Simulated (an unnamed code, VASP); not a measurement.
## Te2Mo in two plane-wave programs

Wanted: the spread between two codes on one cell, functional and k mesh. The cell is taken from a series of runs on this material, whose earlier steps may have relaxed, scaled, displaced or heated it; both programs get it as it stands.

Main program and level: unnamed code; plane waves, with VASP 6.6.1 beside it; LDA.

## Step 1: Set-up

It takes space group P-6m2 (No. 187, hexagonal). The conventional cell has a = 3.467 Å, b = 3.467 Å, c = 17.783 Å, α = 90.00°, β = 90.00°, γ = 120.00°. Te has 3 Mo at 2.69 Å nearest. Mo has 6 Te at 2.69 Å nearest. Farther neighbours and most contacts between anions are not listed.

## Step 2: unnamed code: zone-centre phonons, LDA

The unnamed code runs on its PAW soft_1 files.

Second derivatives magnify differences that forces hide, and they need a tight electronic threshold.

Input file input.yaml:

```yaml
crystal:
  lattice:
    - [3.4669164089, -2.811e-07, 0.0]
    - [-1.733457961, 3.0024378234, 0.0]
    - [0.0, 0.0, 17.7828847414]
  atoms:
    - { symbol: Te, position: [0.3333333333, 0.6666666667, 0.8990763111] }
    - { symbol: Te, position: [0.3333333333, 0.6666666667, 0.1009236889] }
    - { symbol: Mo, position: [0.0, 0.0, 0.0] }
kpoints:
  mp_grid: { grid: [9, 9, 2] }
hamiltonian:
  xc: lda
  pseudopotentials: { kind: paw, paw: { folder: soft_1 }, xc_functional: pbe }
scf:
  occupations: { method: fixed }
output:
  eigenvalues: true
phonons:
  method: dfpt
  qmesh: [3, 3, 1]
  temperatures: { t_max: 1000, t_step: 50 }
  qpath:
    path:
      - [[0.0, 0.0, 0.0], [0.5, 0.0, 0.0], [0.33333333, 0.33333333, 0.0], [0.0, 0.0, 0.0], [0.0, 0.0, 0.5], [0.5, 0.0, 0.5], [0.33333333, 0.33333333, 0.5], [0.0, 0.0, 0.5]]
      - [[0.5, 0.0, 0.5], [0.5, 0.0, 0.0]]
      - [[0.33333333, 0.33333333, 0.5], [0.33333333, 0.33333333, 0.0]]
    npoints: 10
```

Started as:

```sh
dft run input.yaml --threads 4 --pin off --max-ram 10240MiB --backend cpu --events-out ev --progress --plain --runs-dir out
```

Numbers of over 12 decimals in the logs are rounded to 6 here.

The program printed:

```text
Engine: dft, aarch64-unknown-linux-gnu
Pseudopotentials: kind: paw
Pseudopotential: Te, paw, valence charge 16, recommended cutoff 420 eV (normal), soft_1/Te.paw
Pseudopotential: Mo, paw, valence charge 14, recommended cutoff 420 eV (normal), soft_1/Mo.paw
Functional definition: SPW92
  exchange = slater_x
  correlation = pw_c
Crystal: 3 atoms, lattice volume = 185.106 Å³
Basis set: ecut = 420 eV, 3605 PW (Γ), exchange–correlation on 48×48×240 points (8 copies of the dense FFT grid, shifted against one another)
Bands: 28, of which v1, the nominal top of the filled ones, is band 23 counted from 1 (22 counted from 0)
Symmetry: 12 space group operations
k-points: 24 of 162 (time reversal used)
Non-local potential: Te, projectors of the file, l = 0: 2, l = 1: 2, l = 2: 2, l = 3: 1
Non-local potential: Mo, projectors of the file, l = 0: 3, l = 1: 2, l = 2: 2, l = 3: 1
PAW form: soft (Blöchl's): semilocal exchange-correlation on the pseudo side does not see the compensation charge
PAW frozen core: Te, regenerated for the run's functional, and the local potential with it (the file was generated under x = pbe(κ = 0.804, μ = 0.219515), c = pbe(β = 0.066725))
PAW frozen core: Mo, regenerated for the run's functional, and the local potential with it (the file was generated under x = pbe(κ = 0.804, μ = 0.219515), c = pbe(β = 0.066725))
PAW one-centre angular grid: Te, 590 points (default); XC on 64 Gauss nodes
PAW one-centre angular grid: Mo, 590 points (default); XC on 64 Gauss nodes
Initial density: superposition of atomic densities (neutral atoms: chi_scale 0, normalization atom)
Initial wavefunctions: pseudopotential atomic-orbital guess
Functional: x = slater, c = lda
SCF iter   1: F=—  HF=-18498.906058 eV  |F-HF|=—  |Δ(HF+E_count)|=         —  Δρ=3.12e-2  dr2=2.45e0  ethr=3.10e-3  ⟨swp⟩=5.7  Hψ=2707  notcnv=0  defer=58
preconditioner: auto → Resta (q_TF=auto, 2.163 Å⁻¹)  ε∞=3.2  [insulator: Δε(μ)=1.273 eV  Ē_g=7.881 eV  n_scr=30 (ndim 8)  ℏωp=11.6 eV  f_vac=0.578  ε∞_Penn≈3.2  vacuum switching on, ρ_ref=4.5e-3 e/Å³]
SCF iter   2: F=—  HF=-18498.354033 eV  |F-HF|=—  |Δ(HF+E_count)|=   5.52e-1  Δρ=1.41e-2  dr2=1.43e0  ethr=3.10e-3  ⟨swp⟩=3.0  Hψ=1298  notcnv=0  defer=70
SCF iter   3: F=—  HF=-18498.214684 eV  |F-HF|=—  |Δ(HF+E_count)|=   1.39e-1  Δρ=1.13e-2  dr2=3.81e-1  ethr=3.10e-3  ⟨swp⟩=2.8  Hψ=909  notcnv=0  defer=66
SCF iter   4: F=—  HF=-18498.156684 eV  |F-HF|=—  |Δ(HF+E_count)|=   5.80e-2  Δρ=4.49e-3  dr2=4.73e-2  ethr=8.27e-4  ⟨swp⟩=2.0  Hψ=935  notcnv=0  defer=72
SCF iter   5: F=—  HF=-18498.146985 eV  |F-HF|=—  |Δ(HF+E_count)|=   9.70e-3  Δρ=7.25e-4  dr2=1.13e-3  ethr=1.03e-4  ⟨swp⟩=2.2  Hψ=882  notcnv=0  defer=72
SCF iter   6: F=—  HF=-18498.146878 eV  |F-HF|=—  |Δ(HF+E_count)|=   1.07e-4  Δρ=3.42e-4  dr2=3.62e-4  ethr=2.46e-6  ⟨swp⟩=2.2  Hψ=949  notcnv=0  defer=72
SCF iter   7: F=—  HF=-18498.146805 eV  |F-HF|=—  |Δ(HF+E_count)|=   7.26e-5  Δρ=6.70e-5  dr2=1.46e-5  ethr=7.87e-7  ⟨swp⟩=2.0  Hψ=824  notcnv=0  defer=72
SCF iter   8: F=—  HF=-18498.146807 eV  |F-HF|=—  |Δ(HF+E_count)|=   2.01e-6  Δρ=1.67e-5  dr2=8.20e-7  ethr=3.17e-8  ⟨swp⟩=2.2  Hψ=1084  notcnv=0  defer=72
SCF iter   9: F=—  HF=-18498.146833 eV  |F-HF|=—  |Δ(HF+E_count)|=   2.59e-5  Δρ=2.21e-6  dr2=1.71e-8  ethr=1.78e-9  ⟨swp⟩=2.6  Hψ=977  notcnv=0  defer=68
SCF iter  10: F=—  HF=-18498.146833 eV  |F-HF|=—  |Δ(HF+E_count)|=   7.79e-9  Δρ=6.76e-7  dr2=9.80e-10  ethr=3.71e-11  ⟨swp⟩=2.6  Hψ=1220  notcnv=0  defer=68
SCF iter  11: F=—  HF=-18498.146833 eV  |F-HF|=—  |Δ(HF+E_count)|=  1.20e-10  Δρ=1.49e-7  dr2=3.38e-11  ethr=2.13e-12  ⟨swp⟩=2.1  Hψ=1027  notcnv=0  defer=68
SCF iter  12: F=-18498.146833 eV  HF=-18498.146833 eV  |F-HF|=4.73e-11  |Δ(HF+E_count)|=  1.09e-11  Δρ=5.30e-8  dr2=8.04e-12  ethr=1.00e-12  ⟨swp⟩=17.2  Hψ=4893  notcnv=0
SCF 1 converged in 12 iterations: F = -18498.146833 eV  dr2 = 8.04e-12
  greatest PAW one-centre occupation: 0.999 electrons in one spin orbital (limit 2), on the Te atom at site 1 (counted from 0), in its partial waves of l = 2
NSCF: frozen V_eff on 24 k-points
NSCF: frozen V_eff on 50 k-points
DFPT response loops at q = (0, 0, 0) (fractional): preconditioner auto → none (the input reference at scf.mixing.eps_inf says where Resta's filter doesn't serve); β = 0.50; Broyden in place of MSR1
NSCF: frozen V_eff on 180 k-points
DFPT response loops at q = (0, 0.333333, 0) (fractional): mixed as the last ones told, above
NSCF: frozen V_eff on 180 k-points
DFPT response loops at q = (0.333333, 0.333333, 0) (fractional): mixed as the last ones told, above
SCF converged after 12 iterations
Free energy (F): -18498.146833 eV
Harris-Foulkes:  -18498.146833 eV  (|F-HF|=4.73e-11)
Internal energy: -18498.146833 eV  (E = F + TS)
E sigma→0 (E₀):  -18498.146833 eV
Fermi energy:    1.793733 eV
--- Per-component energies (eV) ---
  E_band       = -1051.928807
  E_kinetic    = 772.952669
  E_local      = -29855.936876  (includes V_loc(G=0)·N_el)
  E_nonlocal   = 299.271471
  E_hartree    = 14560.643277
  E_xc         = -420.055581
  E_vxc        = -425.651785  (∫ρ·V_xc dr)
  E_paw        = -12139.973863  (= ΣΔE_a)
  E_vpaw       = -963.851176  (= ΣTr[D̂ρ^β])
  E_aug_tail   = 0.000200  (compensation charges beyond the density's cutoff)
  E_ewald      = 8283.121771
  E_core_change = 1.830100  (= ΣΔE_core)
  E_smearing   = -0.000000  (= −TS)
  E_closure    = -0.000000  (closes the sum)
  Σ components = -18498.146833   (vs F -18498.146833, Δ=0.00e0)
--- Band table (eV; the first three rows and the last of 24) ---
  k-point 0: bands = [... 19 lower, 0.1487, 0.9743, 0.9743, 1.2054, 5.1513, 5.1513, 5.4596, 5.4596, ... 1 higher]
  k-point 1: bands = [... 19 lower, 0.1487, 0.9743, 0.9743, 1.2054, 5.1513, 5.1513, 5.4596, 5.4596, ... 1 higher]
  k-point 2: bands = [... 19 lower, 0.3020, 0.7440, 1.0695, 1.2020, 4.4886, 4.4981, 5.0757, 5.2893, ... 1 higher]
  k-point 23: bands = [... 19 lower, -1.2699, -1.1289, 0.0246, 1.7937, 3.0331, 3.6750, 4.5474, 6.1733, ... 1 higher]
--- Phonons (Γ-DFPT): 4 representative perturbations + reference (Σ response iterations 12) ---
  ASR residual: 1.382e-4 → 0.000e0 eV/Å²; symmetrization residual: 1.928e-5 eV/Å²
  ASR residual per site (eV/Å²): 1.21e-4 1.21e-4 1.38e-4
  Γ frequencies (cm⁻¹): 0.00 0.00 0.00 120.10 120.10 176.12 242.15 242.15 299.68
--- Phonons (arbitrary-q DFPT): 3 irreducible q on the 3×3×1 mesh ---
  q = [0.0000, 0.0000, 0.0000] (star 1, of the zone-centre solve; hermiticity 1.67e-6, symmetrization 3.92e-7): -0.00 -0.00 0.00 120.10 120.10 176.12 242.15 242.15 299.68
  q = [0.0000, 0.3333, 0.0000] (star 6, 6 solved perturbations on 90 of 162 k-point pairs; hermiticity 3.00e-5, symmetrization 1.13e-6): 70.95 79.57 106.00 131.53 154.04 161.64 242.20 250.60 275.68
  q = [0.3333, 0.3333, 0.0000] (star 2, 4 solved perturbations in 256 linear systems a pass and spin channel, the states on 90 of 162 k-point pairs; hermiticity 3.00e-5, symmetrization 1.50e-5): 63.05 106.40 118.35 148.81 152.95 153.44 229.45 264.10 264.35
  sum rule: each row above includes the acoustic sum rule's correction from the zone centre's row sums; it moved no ω² by more than (0.63 cm⁻¹)²
  mesh force constants: q→R imaginary residual 0.00e0; ASR residual 1.382e-4 → 0.000e0 eV/Å²; symmetrization residual 7.105e-15 eV/Å²
  interpolated dispersion: 93 rows × 9 modes
  density of states and harmonic sums: on the 21×21×1 q-mesh, interpolated from the force constants of a 3×3×1 supercell (no non-analytic term)
  largest difference from the sums on the solved wave vectors: F 9.38e-2 eV, S 1.22e-4 and C_V 2.81e-5 eV/K
  zero-point energy: 0.090251 eV/cell   skipped modes (ω ≤ 0): 3   left out of the sums: 7.56e-4 of the cell's modes: C_V's classical limit lies that fraction below 3 k_B per atom; for a crystal, a wire or a layer, F and S can be off by more, and a phonons.interpolated_qmesh denser along its periods is the remedy for the sampling
```

Run time: 2.1 min. Hardware: 4 threads of Arm Neoverse V1, shared host; peak memory 1.3 GiB.

Reading the cycles: dr2 is the Hartree energy of the density residual (eV), the measure of convergence; HF is the Harris–Foulkes estimate of the energy, which meets the free energy F at convergence.

[end of part 1 of 2]

[Lines on the potential files, build, host, timing and source positions are cut from VASP's logs without a mark.]

[Logs are printed without paths, hosts, clocks, repeated set-up lines and the standing remarks that a program may print on its own settings, such as how far it seeks lower states.]

[Hosts, paths, dates, database ids (printed as entryN), source tags and the programs' standing remarks are cut or masked in the printed files.]

[VASP runs that did not converge can be left out without a line of their own.]
